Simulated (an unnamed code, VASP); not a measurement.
# Cross-check of ZnS (P3m1) between VASP and the unnamed code, part 2 of 2

Aim: how closely do two programs agree when they are given the same cell, functional and k mesh? The structure shown is the end of the unnamed-code relaxation below.

VASP 6.6.1 and the unnamed code.

So far: Set-up; the unnamed code: relaxation, PBEsol.

### 3. VASP: single point, PBEsol

Level of this step: PBEsol; plane waves and PAW (Zn, S) (VASP).

The same cell, functional, mesh and smearing now go to VASP, with its own data sets.

Lines of VASP's logs that name or quote its potential files are left out.

Contents of INCAR:

```
SYSTEM = ZnS
PREC = Accurate
ENCUT = 500
EDIFF = 1E-06
NELM = 120
ISMEAR = -1
SIGMA = 0.01
LREAL = Auto
ALGO = Normal
GGA = PS
NBANDS = 256
LORBIT = 11
LWAVE = .FALSE.
LCHARG = .FALSE.
ISIF = 2
LASPH = .TRUE.
GGA_COMPAT = .FALSE.
EFERMI = MIDGAP
KPAR = 8
```

Contents of POSCAR:

```
ZnS
1.0
    3.7871144243     -0.0000000287      0.0000000000
   -1.8935571873      3.2797373128      0.0000000000
    0.0000000000      0.0000000000     74.2403348135
Zn S
24 24
Direct
    0.0000000000      0.0000000000      0.5832749256
    0.6666666667      0.3333333333      0.5416202372
    0.0000000000      0.0000000000      0.3333306672
    0.6666666667      0.3333333333      0.2916726365
    0.3333333333      0.6666666667      0.2500142027
    0.6666666667      0.3333333333      0.8333299419
    0.0000000000      0.0000000000      0.0833831891
    0.0000000000      0.0000000000      0.6667161605
    0.0000000000      0.0000000000      0.2083563737
    0.3333333333      0.6666666667      0.3749885460
    0.6666666667      0.3333333333      0.0417391194
    0.0000000000      0.0000000000      0.4583046429
    0.3333333333      0.6666666667      0.7500163477
    0.6666666667      0.3333333333      0.1666986541
    0.6666666667      0.3333333333      0.4166468590
    0.3333333333      0.6666666667      0.4999621851
    0.3333333333      0.6666666667      0.6249888839
    0.6666666667      0.3333333333      0.9582977819
    0.0000000000      0.0000000000      0.9166436931
    0.6666666667      0.3333333333      0.7083597200
    0.3333333333      0.6666666667      0.1250406219
    0.0000000000      0.0000000000      0.7916733449
    0.3333333333      0.6666666667      0.0000115616
    0.3333333333      0.6666666667      0.8749865184
    0.0000000000      0.0000000000      0.8229151489
    0.6666666667      0.3333333333      0.1979409038
    0.6666666667      0.3333333333      0.9895360130
    0.3333333333      0.6666666667      0.4062308999
    0.3333333333      0.6666666667      0.2812566121
    0.3333333333      0.6666666667      0.5312045047
    0.0000000000      0.0000000000      0.6979457705
    0.6666666667      0.3333333333      0.4478890545
    0.6666666667      0.3333333333      0.8645718211
    0.3333333333      0.6666666667      0.0313098807
    0.3333333333      0.6666666667      0.9062284620
    0.0000000000      0.0000000000      0.6145132335
    0.3333333333      0.6666666667      0.7812583096
    0.6666666667      0.3333333333      0.7396015881
    0.3333333333      0.6666666667      0.1562829478
    0.0000000000      0.0000000000      0.4895469334
    0.3333333333      0.6666666667      0.6562871536
    0.6666666667      0.3333333333      0.5728620022
    0.0000000000      0.0000000000      0.3645729545
    0.6666666667      0.3333333333      0.0729688508
    0.0000000000      0.0000000000      0.1146253095
    0.0000000000      0.0000000000      0.9478852266
    0.0000000000      0.0000000000      0.2395987407
    0.6666666667      0.3333333333      0.3229148543
```

Contents of KPOINTS:

```
Automatic mesh
0
Gamma
8 8 1
0 0 0
```

PAW data sets: Zn and S (PBE family, release 64).

Started as:

```
$ mpirun -np 8 vasp_std
```

Numbers of over 12 decimals in the logs are rounded to 6 here.

The program printed:

```text
[banner, memory and clock lines left out]
running    8 mpi-ranks, on    1 nodes
[...]
|                                                                             |
|           W    W    AA    RRRRR   N    N  II  N    N   GGGG   !!!           |
|           W    W   A  A   R    R  NN   N  II  NN   N  G    G  !!!           |
|           W    W  A    A  R    R  N N  N  II  N N  N  G       !!!           |
|           W WW W  AAAAAA  RRRRR   N  N N  II  N  N N  G  GGG   !            |
|           WW  WW  A    A  R   R   N   NN  II  N   NN  G    G                |
|           W    W  A    A  R    R  N    N  II  N    N   GGGG   !!!           |
|                                                                             |
|     For optimal performance we recommend to set                             |
|       NCORE = 2 up to number-of-cores-per-socket                            |
|     NCORE specifies how many cores store one orbital (NPAR=cpu/NCORE).      |
|     This setting can greatly improve the performance of VASP for DFT.       |
[...]
|     large. This can spoil convergence since charge sloshing might occur     |
|     along the long lattice vector. If problems with convergence are         |
|     observed, try to decrease AMIN to a smaller value (e.g. 0.01).          |
|     Note: This warning only applies if the self-consistency cycle is        |
|     used.                                                                   |
|                                                                             |

 POSCAR, INCAR and KPOINTS ok, starting setup
[...]
entering main loop
       N       E                     dE             d eps       ncg     rms          rms(c)
DAV:   1     0.434521465447E+04    0.43452E+04   -0.18081E+05  5136   0.200E+03
DAV:   2     0.700288976954E+03   -0.36449E+04   -0.35264E+04  5120   0.516E+02
DAV:   3    -0.107337970989E+03   -0.80763E+03   -0.76430E+03  5368   0.203E+02
DAV:   4    -0.189174884595E+03   -0.81837E+02   -0.80857E+02  5808   0.652E+01
[...]
DAV:  21    -0.182136648317E+03    0.64544E-04   -0.68984E-05  7240   0.464E-02    0.389E-02
DAV:  22    -0.182136629410E+03    0.18907E-04   -0.52020E-05  7488   0.253E-02    0.131E-02
DAV:  23    -0.182136628853E+03    0.55633E-06   -0.61636E-06  4720   0.112E-02
   1 F= -.18213663E+03 E0= -.18213663E+03  d E =0.000000E+00
```

Hardware: 8 MPI ranks of Intel Xeon Platinum 8488C (Sapphire Rapids), shared host.

From OUTCAR (step 3):

```text
  Total        1.0077186      1.0077186      1.0477470     -0.0000000      0.0000000      0.0000000
  in kB        1.7509045      1.7509045      1.8204536     -0.0000000      0.0000000      0.0000000
  external PRESSURE =       1.7740875 kB  Pullay stress =       0.0000000 kB

 POSITION                                       TOTAL-FORCE (eV/Angst)
 -----------------------------------------------------------------------------------
      0.00000      0.00000     43.30253        -0.000000     -0.000000      0.001580
      1.89356      1.09325     40.21007         0.000000      0.000000      0.002149
      0.00000      0.00000     24.74658        -0.000000      0.000000      0.001041
      1.89356      1.09325     21.65387        -0.000000      0.000000      0.002619
      0.00000      2.18649     18.56114         0.000000     -0.000000      0.000316
      1.89356      1.09325     61.86669        -0.000000     -0.000000     -0.001430
      0.00000      0.00000      6.19040         0.000000      0.000000      0.000760
      0.00000      0.00000     49.49723         0.000000      0.000000      0.000729
      0.00000      0.00000     15.46845        -0.000000      0.000000      0.001058
      0.00000      2.18649     27.83928         0.000000      0.000000     -0.000470
      1.89356      1.09325      3.09873        -0.000000      0.000000      0.003591
      0.00000      0.00000     34.02469        -0.000000      0.000000      0.001580
      0.00000      2.18649     55.68146         0.000000     -0.000000     -0.000399
      1.89356      1.09325     12.37576         0.000000     -0.000000      0.002481
[...]
-----------------------------------------------------------------------------------
    total drift:                               -0.000006     -0.000019     -0.000609

  FREE ENERGIE OF THE ION-ELECTRON SYSTEM (eV)
  ---------------------------------------------------
  free  energy   TOTEN  =      -182.1366288535 eV

  energy  without entropy=     -182.1366288535  energy(sigma->0) =     -182.13662885

[... 2 further parts left out ...]
```

The run ends at a pressure of 0.18 GPa, with forces up to 0.0061 eV/Å.

### 4. Side by side

Known differences besides the potentials themselves: the cutoff is 420 eV in the unnamed code and 500 eV in VASP (PREC = Accurate, projectors in real space); the unnamed code makes its cores anew for this functional, VASP keeps those of its PBE data sets; the unnamed code's pressure holds a Pulay correction, VASP's none. Total energies have different zeros and are not compared.

Both answers:

```csv
quantity,unnamed code,VASP,difference
pressure (GPa),0.01,0.18,-0.16
gap on the k mesh (eV),2.086,2.098,-0.012
```

The largest component of a force difference here is 6 meV/Å. A gap on the mesh is an upper bound, since the band edges may lie between its points.

### 5. What came out

```json
{
 "difference in gap on the k mesh (single point, PBEsol)": "-0.012 eV"
}
```

In words: The difference in gap on the k mesh is -0.012 eV (single point, PBEsol), within the 0.08 eV picked in this series as the mark of a large difference. Such differences can come from data sets, numerical settings and the points named under the comparisons, not from the functional's error against experiment.

[Lines on the potential files, build, host, timing and source positions are cut from VASP's logs without a mark.]

[Logs are printed without paths, hosts, clocks, repeated set-up lines and the standing remarks that a program may print on its own settings, such as how far it seeks lower states.]

[Hosts, paths, dates, database ids (printed as entryN), source tags and the programs' standing remarks are cut or masked in the printed files.]

[VASP runs that did not converge can be left out without a line of their own.]
